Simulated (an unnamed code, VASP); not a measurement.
# AgBr: VASP beside the unnamed code, part 2 of 2

Wanted: the spread between two codes on one cell, functional and k mesh.

VASP 6.6.1 and the unnamed code.

So far: The starting structure; VASP: band structure, PBE-EpsX with an exact-exchange share of 0.164.

The database entry behind the starting cell differs from later determinations by our own check (about 0.6 % short of the room-temperature cell), so it need not match the best structure at ambient conditions.

## Step 3: unnamed code: band structure, PBE-EpsX with an exact-exchange share of 0.164

Level of this step: the unnamed code beside VASP: Kohn-Sham DFT, plane waves, PBE-EpsX (unnamed code).

The unnamed code runs on its default PAW (the set named soft_2) files.

The same cell, functional, mesh and smearing now go to the unnamed code, which takes its cutoff from its data sets.

Input file input.yaml:

```yaml
crystal:
  lattice:
    - [0.0, 2.87015, 2.87015]
    - [2.87015, 0.0, 2.87015]
    - [2.87015, 2.87015, 0.0]
  atoms:
    - { symbol: Ag, position: [0.0, 0.0, 0.0] }
    - { symbol: Br, position: [0.5, 0.5, 0.5] }
hamiltonian:
  xc: { exchange: pbe, correlation: pbe, exx: { coeff: 0.164 } }
  pseudopotentials: { kind: paw }
kpoints:
  mp_grid: { grid: [4, 4, 4] }
  band_path:
    path:
      - [0.0, 0.0, 0.0]
      - [0.5, 0.0, 0.5]
      - [0.5, 0.2, 0.7]
      - [0.4, 0.35, 0.75]
      - [0.15, 0.15, 0.3]
      - [0.2, 0.2, 0.2]
      - [0.5, 0.5, 0.5]
      - [0.55, 0.4, 0.55]
      - [0.6, 0.25, 0.65]
      - [0.5, 0.25, 0.75]
      - [0.5, 0.5, 0.5]
      - [0.375, 0.375, 0.75]
      - [0.5, 0.0, 0.5]
    npoints: 1
scf:
  occupations: { method: gaussian, width: 0.02 }
  n_extra_bands: 7
output:
  forces: true
  stress: true
  eigenvalues: true
```

Started as:

```sh
> dft run input.yaml --threads 4 --pin off --max-ram 9216MiB --backend cpu --events-out ev --progress --plain --runs-dir out
```

Numbers of over 12 decimals in the logs are rounded to 6 here.

Output:

```text
Warning: output.stress: scf.convergence.dr2_threshold = 1e-7 eV (the SCF's general default) is looser than the 2e-10 eV advised for a printed stress (1e-10 eV for each atom of the cell: 2). What an SCF threshold leaves in a stress goes as its square root, and in the free energy as the threshold itself, and one threshold admits the most on a small cell: [figures from the program's tests cut] Set scf.convergence.dr2_threshold to 2e-10 eV or tighter. The threshold is an SCF's pass mark: one that does not reach it within its budget of iterations ends unconverged, or closes short of it on a stop that the run arms, and scf.convergence.dr2_threshold's page says what that costs each kind of run
Warning: output.stress: scf.exx.energy_threshold = 1e-6 eV is looser than the 2e-8 eV advised for a stress under a hybrid functional (1e-8 eV for each atom of the cell: 2). Every SCF of the exchange loop can meet its threshold on dr2 while the loop round them stops early: no threshold on dr2 bounds what that leaves in the stress. Set scf.exx.energy_threshold to 2e-8 eV or tighter. The threshold is the loop's pass mark: a loop that does not reach it within its budget of cycles ends unconverged, and scf.exx.energy_threshold's page has the law
scf.n_extra_bands = 7 over 13 filled bands (N_el = 26.0): the run solves 20 bands
Engine: dft, x86_64-unknown-linux-gnu
Pseudopotentials: kind: paw
Pseudopotential: Ag, paw, valence charge 19, recommended cutoff 420 eV (normal), Ag.paw
Pseudopotential: Br, paw, valence charge 7, recommended cutoff 420 eV (normal), Br.paw
Functional definition: unnamed
  parameter a_1 = 0.164
  exchange = (1 - a_1)*pbe_x + a_1*exact_x
  correlation = pbe_c
Crystal: 2 atoms, lattice volume = 47.287 Å³
Basis set: ecut = 420 eV, 941 PW (Γ), exchange–correlation on 60×60×60 points (8 copies of the dense FFT grid, shifted against one another)
Bands: 20, of which v1, the nominal top of the filled ones, is band 13 counted from 1 (12 counted from 0)
Symmetry: 48 space group operations
Space group: Fm-3m (ITA 225), of the structure as read, at distance tolerance 3.6e-5 Å
k-points: 8 of 64
Non-local potential: Ag, projectors of the file, l = 0: 3, l = 1: 2, l = 2: 2, l = 3: 1
Non-local potential: Br, projectors of the file, l = 0: 2, l = 1: 2, l = 2: 2
PAW form: soft (Blöchl's): semilocal exchange-correlation on the pseudo side does not see the compensation charge
PAW frozen core: Ag, regenerated for the run's functional, and the local potential with it (the file was generated under x = pbe(κ = 0.804, μ = 0.219515), c = pbe(β = 0.066725))
PAW frozen core: Br, regenerated for the run's functional, and the local potential with it (the file was generated under x = pbe(κ = 0.804, μ = 0.219515), c = pbe(β = 0.066725))
PAW one-centre angular grid: Ag, 590 points (default); XC on 64 Gauss nodes
PAW one-centre angular grid: Br, 110 points (default); XC on 64 Gauss nodes
Initial density: superposition of atomic densities (neutral atoms: chi_scale 0, normalization atom), corrected by the library's trained network
Initial wavefunctions: pseudopotential atomic-orbital guess
Functional: x = pbe(κ = 0.804, μ = 0.219515), c = pbe(β = 0.066725), warm-up for x = 0.836 pbe(κ = 0.804, μ = 0.219515) + 0.164 exact, c = pbe(β = 0.066725)
SCF iter   1: F=—  HF=-10374.321734 eV  |F-HF|=—  |Δ(HF+E_count)|=         —  Δρ=9.22e-4  dr2=2.44e-4  ethr=1.77e-3  ⟨swp⟩=10.0  Hψ=758  notcnv=0
preconditioner: auto → none  [insulator: Δε(μ)=0.657 eV  Ē_g=13.315 eV  σ=0.020 eV  W_gap=1.00  n_scr=14 (ndim 8)  ℏωp=22.9 eV  f_vac=0.022  D(μ)=0.00/eV (n_scr^D=0)]
SCF iter   2: F=—  HF=-10374.322023 eV  |F-HF|=—  |Δ(HF+E_count)|=   2.88e-4  Δρ=3.50e-4  dr2=4.58e-5  ethr=9.40e-7  ⟨swp⟩=4.8  Hψ=487  notcnv=0  defer=2
SCF iter   3: F=-10374.322039 eV  HF=-10374.322031 eV  |F-HF|=8.47e-6  |Δ(HF+E_count)|=   7.63e-6  Δρ=1.67e-4  dr2=6.93e-6  ethr=1.76e-7  ⟨swp⟩=3.0  Hψ=312  notcnv=0
SCF 1 stopped early in 3 iterations: F = -10374.322039 eV  dr2 = 6.93e-6
  greatest PAW one-centre occupation: 1.000 electrons in one spin orbital (limit 2), on the Ag atom at site 0 (counted from 0), in its partial waves of l = 0
Initial density: handed on by an earlier stage of this run
Initial wavefunctions: those handed on with the density
Functional: x = 0.836 pbe(κ = 0.804, μ = 0.219515) + 0.164 exact, c = pbe(β = 0.066725)
Frozen-core exchange: fock
SCF iter   1: F=—  HF=-10377.382121 eV  |F-HF|=—  |Δ(HF+E_count)|=         —  Δρ=5.94e-3  dr2=1.67e-2  ethr=2.67e-7  ⟨swp⟩=6.1  Hψ=747  notcnv=0
preconditioner: auto → none  [insulator: Δε(μ)=2.001 eV  Ē_g=15.159 eV  σ=0.020 eV  W_gap=1.00  n_scr=14 (ndim 8)  ℏωp=22.9 eV  f_vac=0.022  D(μ)=0.00/eV (n_scr^D=0)]
SCF iter   2: F=—  HF=-10377.378171 eV  |F-HF|=—  |Δ(HF+E_count)|=   3.95e-3  Δρ=2.57e-3  dr2=2.22e-3  ethr=2.67e-7  ⟨swp⟩=4.9  Hψ=518  notcnv=0
SCF iter   3: F=—  HF=-10377.381389 eV  |F-HF|=—  |Δ(HF+E_count)|=   3.22e-3  Δρ=1.40e-3  dr2=7.03e-4  ethr=2.67e-7  ⟨swp⟩=4.2  Hψ=457  notcnv=0
SCF iter   4: F=—  HF=-10377.381256 eV  |F-HF|=—  |Δ(HF+E_count)|=   1.33e-4  Δρ=5.38e-4  dr2=8.51e-5  ethr=2.67e-7  ⟨swp⟩=3.0  Hψ=336  notcnv=0
SCF iter   5: F=—  HF=-10377.381340 eV  |F-HF|=—  |Δ(HF+E_count)|=   8.33e-5  Δρ=2.08e-4  dr2=1.85e-5  ethr=2.67e-7  ⟨swp⟩=2.4  Hψ=272  notcnv=0
iter 6 solved again at ethr=2.47e-10 eV; its pass at ethr=6.72e-8 eV (dr2=6.41e-8 eV) is discarded
SCF iter   6: F=-10377.381335 eV  HF=-10377.381335 eV  |F-HF|=6.06e-8  |Δ(HF+E_count)|=   4.41e-6  Δρ=1.76e-5  dr2=1.06e-6  ethr=2.47e-10  ⟨swp⟩=4.0  Hψ=709  notcnv=0  defer=4
SCF 2 stopped early in 6 iterations: F = -10377.381335 eV  dr2 = 1.06e-6
  greatest PAW one-centre occupation: 1.000 electrons in one spin orbital (limit 2), on the Ag atom at site 0 (counted from 0), in its partial waves of l = 1
hybrid outer 1: dexx = +4.294e-3 eV, tail = 4.86e-6 eV
Frozen-core exchange: fock
SCF iter   1: F=—  HF=-10377.381448 eV  |F-HF|=—  |Δ(HF+E_count)|=         —  Δρ=2.63e-5  dr2=9.60e-8  ethr=9.34e-8  ⟨swp⟩=3.6  Hψ=413  notcnv=0
preconditioner: auto → none  [insulator: Δε(μ)=1.992 eV  Ē_g=15.098 eV  σ=0.020 eV  W_gap=1.00  n_scr=14 (ndim 8)  ℏωp=22.9 eV  f_vac=0.025  D(μ)=0.00/eV (n_scr^D=0)]
SCF iter   2: F=—  HF=-10377.381448 eV  |F-HF|=—  |Δ(HF+E_count)|=   9.70e-9  Δρ=7.37e-6  dr2=1.13e-8  ethr=3.58e-10  ⟨swp⟩=3.0  Hψ=325  notcnv=0
SCF iter   3: F=-10377.381448 eV  HF=-10377.381448 eV  |F-HF|=1.18e-9  |Δ(HF+E_count)|=   4.64e-9  Δρ=1.88e-6  dr2=4.11e-9  ethr=3.37e-11  ⟨swp⟩=3.1  Hψ=323  notcnv=0
SCF 3 converged in 3 iterations: F = -10377.381448 eV  dr2 = 4.11e-9
  Residual-converged pass: ⟨swp⟩=3.0  Hψ=283  notcnv=0  max |occ|·‖R‖ = 2.4e-6 eV (tolerance 2.4e-6 eV)  dr2=4.12e-9  dr2_onsite=9.60e-11  max |Δocc| = 0.0e0
hybrid outer 2: dexx = +5.618e-8 eV, tail = 1.01e-8 eV, Δε = 6.41e-4 eV (about 2.78e-5 eV left of the loop's levels)
NSCF: frozen V_eff on 13 k-points
hybrid SCF converged: 2 outer / 9 inner (+3 warm-up), last move |dexx| = 5.62e-8 eV, tail = 1.01e-8 eV
Stability not checked: this state was not tested for a lower state beside it, because the functional holds exact exchange (a hybrid, or Hartree-Fock), whose exchange loop this test does not read (fock_operator; see scf.lower_state_search)
Free energy (F): -10377.381448 eV
Frozen-core exchange: fock
Harris-Foulkes:  -10377.381448 eV  (|F-HF|=1.18e-9)
Internal energy: -10377.381448 eV  (E = F + TS)
E sigma→0 (E₀):  -10377.381448 eV
Fermi energy:    8.375735 eV
--- Per-component energies (eV) ---
  E_band       = -405.961322
  E_kinetic    = 662.614085
  E_local      = -3329.480193  (includes V_loc(G=0)·N_el)
  E_nonlocal   = 154.732794
  E_hartree    = 1460.086391
  E_xc         = -379.273522
  E_vxc        = -285.638157  (∫ρ·V_xc dr)
  E_exx        = -68.392041  (= α·E_x^exact, valence–valence)
  E_paw        = -6155.737218  (= ΣΔE_a)
  E_vpaw       = -391.581631  (= ΣTr[D̂ρ^β])
  E_aug_tail   = 0.000320  (compensation charges beyond the density's cutoff)
  E_ewald      = -2721.318514
  E_core_change = -0.613550  (= ΣΔE_core)
  E_smearing   = -0.000000  (= −TS)
  E_closure    = 0.000000  (closes the sum)
  Σ components = -10377.381448   (vs F -10377.381448, Δ=0.00e0)
--- Forces (eV/Å), atoms counted from 1 ---
  atom   1  Ag    -0.00000000     0.00000000    -0.00000000
  atom   2  Br     0.00000000    -0.00000000    -0.00000000
  max |Σ_I F_I| component: 1.74e-30 eV/Å
--- Stress (GPa, compression-positive) ---
        2.299939      -0.000000       0.000000
       -0.000000       2.299939      -0.000000
       -0.000000      -0.000000       2.299939
  P = ⅓ Tr σ = 2.2999 GPa (22.999 kbar)
--- Band table (eV; the first three rows and the last of 8) ---
  k-point 0: bands = [... 9 lower, 4.1892, 5.5107, 5.5107, 5.5107, 9.3717, 18.7045, 18.7045, 18.7045, ... 3 higher]
  k-point 1: bands = [... 9 lower, 4.3379, 4.8358, 6.6013, 6.6013, 11.5985, 15.9672, 17.0628, 17.0628, ... 3 higher]
  k-point 2: bands = [... 9 lower, 4.4958, 4.9390, 7.3793, 7.3793, 12.3690, 15.5487, 15.5487, 15.6611, ... 3 higher]
  k-point 7: bands = [... 9 lower, 4.6062, 4.8196, 4.8196, 5.7652, 12.5955, 15.9897, 16.4252, 16.4252, ... 3 higher]
```

It took 13 s on 4 threads of Intel Xeon Platinum 8375C at 2.90GHz (Ice Lake), shared host; peak memory 0.77 GiB.

## Step 4: Comparison

Known differences besides the potentials themselves: exact exchange at q = 0 is treated differently, which shows on coarse meshes; VASP keeps PBE cores, the unnamed code makes them for the functional; the data sets hold 26 valence electrons in the unnamed code (default PAW (the set named soft_2) files) and 18 in VASP; the cutoff is 420 eV in the unnamed code and 400 eV in VASP; VASP takes a coarser grid for exact exchange (PRECFOCK = Fast). Total energies have different zeros and are not compared.

Compared:

```tsv
quantity	unnamed code	VASP	difference
gap over the path points (eV)	1.992	1.991	+0.002
```

Levels at points of the path, from each program's valence-band top (eV; 4 filled, then empty):

```tsv
k (reciprocal lattice)	unnamed code	VASP
0.000 0.000 0.000	-3.19 -1.87 -1.87 -1.87 1.99 11.32 11.32	-3.17 -1.87 -1.87 -1.87 1.99 11.32 11.32
0.500 0.000 0.500	-2.83 -2.78 -2.78 -2.68 2.99 8.31 10.58	-2.84 -2.76 -2.76 -2.66 2.99 8.31 10.58
0.500 0.200 0.700	-2.77 -2.60 -2.56 -1.66 4.87 8.73 9.07	-2.76 -2.58 -2.55 -1.65 4.87 8.73 9.06
0.400 0.350 0.750	-2.83 -2.54 -2.28 -1.33 4.45 8.21 9.64	-2.81 -2.52 -2.27 -1.32 4.45 8.21 9.64
0.150 0.150 0.300	-3.02 -2.26 -1.83 -0.50 4.38 8.84 9.09	-3.00 -2.25 -1.83 -0.50 4.36 8.83 9.09
0.200 0.200 0.200	-3.09 -2.52 -1.05 -1.05 3.69 9.05 10.24	-3.07 -2.51 -1.05 -1.05 3.68 9.06 10.24
0.500 0.500 0.500	-2.88 -2.44 0.00 0.00 4.99 8.17 8.17	-2.86 -2.42 0.00 0.00 4.99 8.17 8.17
0.550 0.400 0.550	-2.88 -2.47 -0.78 -0.29 5.77 6.66 8.76	-2.86 -2.45 -0.77 -0.29 5.77 6.66 8.76
0.600 0.250 0.650	-2.83 -2.54 -2.28 -1.33 4.45 8.21 9.64	-2.81 -2.52 -2.27 -1.32 4.45 8.21 9.64
0.500 0.250 0.750	-2.77 -2.56 -2.56 -1.61 5.22 8.61 9.05	-2.76 -2.55 -2.55 -1.60 5.22 8.60 9.04
```

Among the levels compared at these points, filled levels agree within 20 meV and empty ones within 12 meV.

## Step 5: Results

```json
{
 "difference in gap over the path points (band structure, PBE-EpsX with an exact-exchange share of 0.164)": "0.0017 eV"
}
```

The difference in gap over the path points is 0.0017 eV (band structure, PBE-EpsX with an exact-exchange share of 0.164), within the 0.08 eV picked in this series as the mark of a large difference. How closely two codes agree says nothing of how well the functional describes the real material.

[Lines on the potential files, build, host, timing and source positions are cut from VASP's logs without a mark.]

[Logs are printed without paths, hosts, clocks, repeated set-up lines and the standing remarks that a program may print on its own settings, such as how far it seeks lower states.]

[Hosts, paths, dates, database ids (printed as entryN), source tags and the programs' standing remarks are cut or masked in the printed files.]
